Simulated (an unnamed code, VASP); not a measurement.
## MoS2 in two plane-wave programs

One calculation is typed for both programs; each brings its own data sets. How far apart do they land? The cell is taken from a series of runs on this material, whose earlier steps may have relaxed, scaled, displaced or heated it; both programs get it as it stands.

Calculated with the unnamed code; plane waves, with VASP 6.6.1 beside it; HSE06.

## 1. Starting point

It takes space group P-6m2 (No. 187, hexagonal). Conventional cell: a = 3.200 Å, b = 3.200 Å, c = 28.387 Å, α = 90.00°, β = 90.00°, γ = 120.00°. Mo has 6 S at 2.40 Å nearest. Nearest to Mo lie 6 S at 2.40 Å. Nearest to S lie 3 Mo at 2.40 Å. S has 3 Mo at 2.40 Å nearest. S has 3 Mo at 2.40 Å nearest. Farther neighbours and most contacts between anions are not listed.

## 2. The unnamed code: single point, HSE06

The unnamed code runs on its PAW soft_1 files.

With cell and atoms fixed, the geometry can't cause a difference; cores, projectors, grids and the points listed under the comparison can.

Contents of input.yaml:

```yaml
crystal:
  lattice:
    - [3.1999355961, 0.0, 0.0]
    - [-1.599967798, 2.7712255167, 0.0]
    - [0.0, 0.0, 28.3873198]
  atoms:
    - { symbol: Mo, position: [0.6666666667, 0.3333333333, 0.0] }
    - { symbol: Mo, position: [0.3333333333, 0.6666666667, 0.7896892233] }
    - { symbol: Mo, position: [0.3333333333, 0.6666666667, 0.2103107767] }
    - { symbol: S, position: [0.3333333333, 0.6666666667, 0.0538184033] }
    - { symbol: S, position: [0.6666666667, 0.3333333333, 0.8435222009] }
    - { symbol: S, position: [0.6666666667, 0.3333333333, 0.2640358208] }
    - { symbol: S, position: [0.3333333333, 0.6666666667, 0.9461815967] }
    - { symbol: S, position: [0.6666666667, 0.3333333333, 0.7359641792] }
    - { symbol: S, position: [0.6666666667, 0.3333333333, 0.1564777991] }
kpoints:
  mp_grid: { grid: [6, 6, 1] }
  band_path:
    path:
      - [0.0, 0.0, 0.0]
      - [0.5, 0.0, 0.0]
      - [0.33333333, 0.33333333, 0.0]
      - [0.0, 0.0, 0.5]
      - [0.5, 0.0, 0.5]
      - [0.33333333, 0.33333333, 0.5]
    npoints: 1
hamiltonian:
  xc: hse06
  pseudopotentials: { kind: paw, paw: { folder: soft_1 } }
scf:
  occupations: { method: fixed }
  n_extra_bands: 7
output:
  eigenvalues: true
```

Launch:

```bash
$ dft run input.yaml --threads 3 --pin off --max-ram 92160MiB --backend cuda --events-out ev --progress --plain --runs-dir out --devices 1 --max-vram 13GiB
```

Numbers of over 12 decimals in the logs are rounded to 6 here.

Log:

```text
scf.n_extra_bands = 7 over 39 filled bands (N_el = 78.0): the run solves 46 bands
GPUs: using 1 of 1 available (devices: 1).
Engine: dft, x86_64-unknown-linux-gnu
Pseudopotentials: kind: paw
Pseudopotential: Mo, paw, valence charge 14, recommended cutoff 420 eV (normal), soft_1/Mo.paw
Pseudopotential: S, paw, valence charge 6, recommended cutoff 420 eV (normal), soft_1/S.paw
Functional definition: HSE06
  parameter a = 0.25
  parameter omega = 0.11/bohr
  exchange = pbe_x - a*pbe_x_sr(omega) + a*exact_x_sr(omega)
  correlation = pbe_c
davidson cushion auto → on  (no smearing: the cushion is to keep the highest requested band from converging to the state above it; pin scf.eigensolver.cushion to override)
device memory: the entry about to start is reckoned to put 3.9 GiB on a device that reports 37.5 GiB free (of which the cap on the GPU budget leaves the run 13.0 GiB)
GPU FFT provider: cuFFT
GPU libraries: cuBLAS 13.8.2, cuFFT 12.4.0, cuSOLVER 12.3.4
Crystal: 9 atoms, lattice volume = 251.731 Å³
Basis set: ecut = 420 eV, 4967 PW (Γ)
Bands: 46, of which v1, the nominal top of the filled ones, is band 39 counted from 1 (38 counted from 0)
Symmetry: 12 space group operations
Space group: P-6m2 (ITA 187), of the structure as read, at distance tolerance 6.3e-5 Å
k-points: 7 of 36 (time reversal used)
Non-local potential: Mo, projectors of the file, l = 0: 3, l = 1: 2, l = 2: 2, l = 3: 1
Non-local potential: S, projectors of the file, l = 0: 2, l = 1: 2, l = 2: 1
PAW form: soft (Blöchl's): semilocal exchange-correlation on the pseudo side does not see the compensation charge
PAW frozen core: Mo, regenerated for the run's functional, and the local potential with it (the file was generated under x = pbe(κ = 0.804, μ = 0.219515), c = pbe(β = 0.066725))
PAW frozen core: S, regenerated for the run's functional, and the local potential with it (the file was generated under x = pbe(κ = 0.804, μ = 0.219515), c = pbe(β = 0.066725))
PAW one-centre angular grid: Mo, 590 points (default); XC on 64 Gauss nodes
PAW one-centre angular grid: S, 110 points (default); XC on 64 Gauss nodes
Initial density: superposition of atomic densities (neutral atoms: chi_scale 0, normalization atom)
Initial wavefunctions: pseudopotential atomic-orbital guess
GPU buffer pool allocated for 110592 grid points (all kernels)
GPU transforms: local potential and band sums: pruned to the plane-wave sphere, on 24×24×192
Functional: x = pbe(κ = 0.804, μ = 0.219515), c = pbe(β = 0.066725), warm-up for x = pbe(κ = 0.804, μ = 0.219515) + 0.25 (exact − pbe) at short range (hse, ω = 0.207870 Å⁻¹), c = pbe(β = 0.066725); HSE06 as pw.x's `hse` composes it (authors' and Libxc's form: `xc: wpbeh`)
iter 1 solved again at ethr=2.55e-2 eV; its pass at ethr=1.00e-1 eV (dr2=1.99e1 eV) is discarded
SCF iter   1: F=—  HF=-20292.760820 eV  |F-HF|=—  |Δ(HF+E_count)|=         —  Δρ=7.11e-2  dr2=1.98e1  ethr=2.55e-2  ⟨swp⟩=2.4  Hψ=1712  notcnv=0
preconditioner: auto → none  [insulator: Δε(μ)=0.890 eV  Ē_g=8.507 eV  n_scr=20 (ndim 8)  ℏωp=17.2 eV  f_vac=0.357]
SCF iter   2: F=—  HF=-20297.511851 eV  |F-HF|=—  |Δ(HF+E_count)|=    4.75e0  Δρ=1.01e-1  dr2=7.07e1  ethr=2.54e-2  ⟨swp⟩=4.0  Hψ=994  notcnv=0  recentre
SCF iter   3: F=—  HF=-20289.112865 eV  |F-HF|=—  |Δ(HF+E_count)|=    8.40e0  Δρ=3.40e-2  dr2=4.25e0  ethr=2.54e-2  ⟨swp⟩=3.6  Hψ=850  notcnv=0
iter 4 solved again at ethr=1.09e-4 eV; its pass at ethr=5.45e-3 eV (dr2=8.51e-2 eV) is discarded
SCF iter   4: F=—  HF=-20288.365589 eV  |F-HF|=—  |Δ(HF+E_count)|=   7.47e-1  Δρ=8.54e-3  dr2=9.19e-2  ethr=1.09e-4  ⟨swp⟩=3.4  Hψ=1644  notcnv=0
SCF iter   5: F=—  HF=-20288.374019 eV  |F-HF|=—  |Δ(HF+E_count)|=   8.43e-3  Δρ=3.00e-3  dr2=2.02e-1  ethr=1.09e-4  ⟨swp⟩=4.3  Hψ=823  notcnv=0  defer=1
SCF iter   6: F=—  HF=-20288.357766 eV  |F-HF|=—  |Δ(HF+E_count)|=   1.63e-2  Δρ=1.40e-3  dr2=3.57e-2  ethr=1.09e-4  ⟨swp⟩=3.4  Hψ=802  notcnv=0
SCF iter   7: F=—  HF=-20288.354986 eV  |F-HF|=—  |Δ(HF+E_count)|=   2.78e-3  Δρ=7.44e-4  dr2=2.66e-3  ethr=4.58e-5  ⟨swp⟩=2.9  Hψ=728  notcnv=0
SCF iter   8: F=—  HF=-20288.354751 eV  |F-HF|=—  |Δ(HF+E_count)|=   2.36e-4  Δρ=4.27e-4  dr2=2.20e-4  ethr=3.41e-6  ⟨swp⟩=3.0  Hψ=779  notcnv=0
[...]
SCF 1 stopped early in 9 iterations: F = -20288.354705 eV  dr2 = 3.01e-5
  greatest PAW one-centre occupation: 0.999 electrons in one spin orbital (limit 2), on the Mo atom at site 2 (counted from 0), in its partial waves of l = 0
device memory: the entry about to start is reckoned to put 4.5 GiB on a device that reports 36.4 GiB free (of which the cap on the GPU budget leaves the run 13.0 GiB)
GPU FFT provider: cuFFT
GPU libraries: cuBLAS 13.8.2, cuFFT 12.4.0, cuSOLVER 12.3.4
Initial density: handed on by an earlier stage of this run
Initial wavefunctions: those handed on with the density
GPU buffer pool allocated for 110592 grid points (all kernels)
GPU transforms: local potential and band sums: pruned to the plane-wave sphere, on 24×24×192
Functional: x = pbe(κ = 0.804, μ = 0.219515) + 0.25 (exact − pbe) at short range (hse, ω = 0.207870 Å⁻¹), c = pbe(β = 0.066725); HSE06 as pw.x's `hse` composes it (authors' and Libxc's form: `xc: wpbeh`)
Exchange kernel: α = 0.2500, screened, ω = 0.2079 Å⁻¹, Wigner–Seitz truncation, v(0) = 1044.6136 eV·Å³, q-mesh 6×6×1, nearest image of the exchange supercell L = 19.20 Å, pair-density grid 15×15×120, without the augmentation charges, whose exchange is taken in its separable form by FFT convolution over the k-point mesh (sized by the pseudopotential files, 20×20×192 at the most), smooth part of the exact exchange by density-matrix convolution in up to 4.31 GiB of GPU memory as planned if the GPU has room (build and FFT work areas not counted)
Frozen-core exchange: fock
[...]
preconditioner: auto → none  [insulator: Δε(μ)=1.172 eV  Ē_g=9.004 eV  n_scr=20 (ndim 8)  ℏωp=17.2 eV  f_vac=0.363]
[...]
SCF iter   7: F=—  HF=-20297.401689 eV  |F-HF|=—  |Δ(HF+E_count)|=   3.13e-5  Δρ=2.90e-4  dr2=5.23e-4  ethr=2.74e-7  ⟨swp⟩=3.3  Hψ=838  notcnv=0
SCF iter   8: F=—  HF=-20297.401599 eV  |F-HF|=—  |Δ(HF+E_count)|=   8.98e-5  Δρ=9.30e-5  dr2=5.90e-5  ethr=2.74e-7  ⟨swp⟩=3.0  Hψ=783  notcnv=0
SCF iter   9: F=-20297.401590 eV  HF=-20297.401590 eV  |F-HF|=1.40e-7  |Δ(HF+E_count)|=   9.32e-6  Δρ=1.18e-5  dr2=8.95e-6  ethr=6.44e-8  ⟨swp⟩=3.0  Hψ=789  notcnv=0
SCF 2 stopped early in 9 iterations: F = -20297.401590 eV  dr2 = 8.95e-6
hybrid outer 1: dexx = +3.616e-2 eV, tail = 8.25e-5 eV
GPU FFT provider: cuFFT
GPU libraries: cuBLAS 13.8.2, cuFFT 12.4.0, cuSOLVER 12.3.4
GPU buffer pool allocated for 110592 grid points (all kernels)
GPU transforms: local potential and band sums: pruned to the plane-wave sphere, on 24×24×192
Exchange kernel: α = 0.2500, screened, ω = 0.2079 Å⁻¹, Wigner–Seitz truncation, v(0) = 1044.6136 eV·Å³, q-mesh 6×6×1, nearest image of the exchange supercell L = 19.20 Å, pair-density grid 15×15×120, without the augmentation charges, whose exchange is taken in its separable form by FFT convolution over the k-point mesh (sized by the pseudopotential files, 20×20×192 at the most), smooth part of the exact exchange by density-matrix convolution in up to 4.31 GiB of GPU memory as planned if the GPU has room (build and FFT work areas not counted)
Frozen-core exchange: fock
SCF iter   1: F=—  HF=-20297.401619 eV  |F-HF|=—  |Δ(HF+E_count)|=         —  Δρ=6.53e-5  dr2=1.18e-5  ethr=5.29e-7  ⟨swp⟩=3.3  Hψ=757  notcnv=0
preconditioner: auto → none  [insulator: Δε(μ)=1.106 eV  Ē_g=8.886 eV  n_scr=20 (ndim 8)  ℏωp=17.2 eV  f_vac=0.364]
SCF iter   2: F=—  HF=-20297.401617 eV  |F-HF|=—  |Δ(HF+E_count)|=   2.06e-6  Δρ=1.77e-5  dr2=4.25e-6  ethr=1.31e-8  ⟨swp⟩=3.0  Hψ=789  notcnv=0
SCF iter   3: F=—  HF=-20297.401638 eV  |F-HF|=—  |Δ(HF+E_count)|=   2.16e-5  Δρ=2.23e-5  dr2=9.20e-7  ethr=1.64e-9  ⟨swp⟩=4.9  Hψ=999  notcnv=0
iter 4 solved again at ethr=2.26e-11 eV; its pass at ethr=9.73e-10 eV (dr2=1.76e-8 eV) is discarded
SCF iter   4: F=—  HF=-20297.401638 eV  |F-HF|=—  |Δ(HF+E_count)|=   2.81e-7  Δρ=2.99e-6  dr2=9.85e-7  ethr=2.26e-11  ⟨swp⟩=3.4  Hψ=1614  notcnv=0
SCF iter   5: F=—  HF=-20297.401642 eV  |F-HF|=—  |Δ(HF+E_count)|=   4.00e-6  Δρ=9.46e-6  dr2=2.78e-7  ethr=2.26e-11  ⟨swp⟩=6.1  Hψ=1241  notcnv=0
SCF iter   6: F=-20297.401643 eV  HF=-20297.401643 eV  |F-HF|=4.47e-8  |Δ(HF+E_count)|=   7.24e-7  Δρ=4.98e-6  dr2=6.58e-8  ethr=2.26e-11  ⟨swp⟩=5.9  Hψ=1144  notcnv=0
SCF 3 converged in 6 iterations: F = -20297.401643 eV  dr2 = 6.58e-8
hybrid outer 2: dexx = +4.406e-5 eV, tail = 1.83e-7 eV, Δε = 3.87e-3 eV (about 1.58e-4 eV left of the loop's levels)
device memory: the entry about to start is reckoned to put 1.4 GiB on a device that reports 46.2 GiB free (of which the cap on the GPU budget leaves the run 13.0 GiB)
NSCF: frozen V_eff on 6 k-points
hybrid SCF converged: 2 outer / 15 inner (+9 warm-up), last move |dexx| = 4.41e-5 eV, tail = 1.83e-7 eV
Stability not checked: this state was not tested for a lower state beside it, because the functional holds exact exchange (a hybrid, or Hartree-Fock), whose exchange loop this test does not read (fock_operator; see scf.lower_state_search)
Free energy (F): -20297.401644 eV
Frozen-core exchange: fock
Harris-Foulkes:  -20297.401644 eV  (|F-HF|=4.47e-8)
Internal energy: -20297.401644 eV  (E = F + TS)
E sigma→0 (E₀):  -20297.401644 eV
Fermi energy:    4.806727 eV
--- Per-component energies (eV) ---
  E_band       = -1065.432074
  E_kinetic    = 1898.012903
  E_local      = -50009.749279  (includes V_loc(G=0)·N_el)
  E_nonlocal   = 642.679688
  E_hartree    = 24107.789571
  E_xc         = -854.724059
  E_vxc        = -925.020619  (∫ρ·V_xc dr)
  E_exx        = -193.303885  (= α·E_x^exact, valence–valence)
  E_paw        = -13306.531355  (= ΣΔE_a)
  E_vpaw       = -500.342779  (= ΣTr[D̂ρ^β])
  E_aug_tail   = 0.000134  (compensation charges beyond the density's cutoff)
  E_ewald      = 17420.302476
  E_core_change = -1.877837  (= ΣΔE_core)
  E_smearing   = -0.000000  (= −TS)
  E_closure    = -0.000000  (closes the sum)
  Σ components = -20297.401644   (vs F -20297.401644, Δ=0.00e0)
--- Band table (eV; the first three rows and the last of 7) ---
  k-point 0: bands = [... 35 lower, 2.9675, 3.8267, 4.4616, 4.8067, 7.3900, 7.3900, 7.4119, 7.4119, ... 3 higher]
  k-point 1: bands = [... 35 lower, 3.1368, 3.5919, 3.8188, 3.8864, 6.9304, 7.0661, 7.1736, 7.2141, ... 3 higher]
  k-point 2: bands = [... 35 lower, 2.3581, 2.7510, 2.8861, 2.9662, 6.7004, 6.7861, 6.7960, 6.8624, ... 3 higher]
  k-point 6: bands = [... 35 lower, 1.6663, 3.8333, 3.9041, 3.9709, 5.9150, 5.9186, 5.9188, 7.4652, ... 3 higher]
```

It took 28 s on 1 × NVIDIA H100 80GB HBM3 (shared by up to 6 runs) with 3 threads of AMD EPYC 7R13 (Zen 3), shared host; peak memory 1.5 GiB.

(Part 1 of 2 ends here.)

[Lines on the potential files, build, host, timing and source positions are cut from VASP's logs without a mark.]

[Logs are printed without paths, hosts, clocks, repeated set-up lines and the standing remarks that a program may print on its own settings, such as how far it seeks lower states.]

[Hosts, paths, dates, database ids (printed as entryN), source tags and the programs' standing remarks are cut or masked in the printed files.]

[VASP runs that did not converge can be left out without a line of their own.]
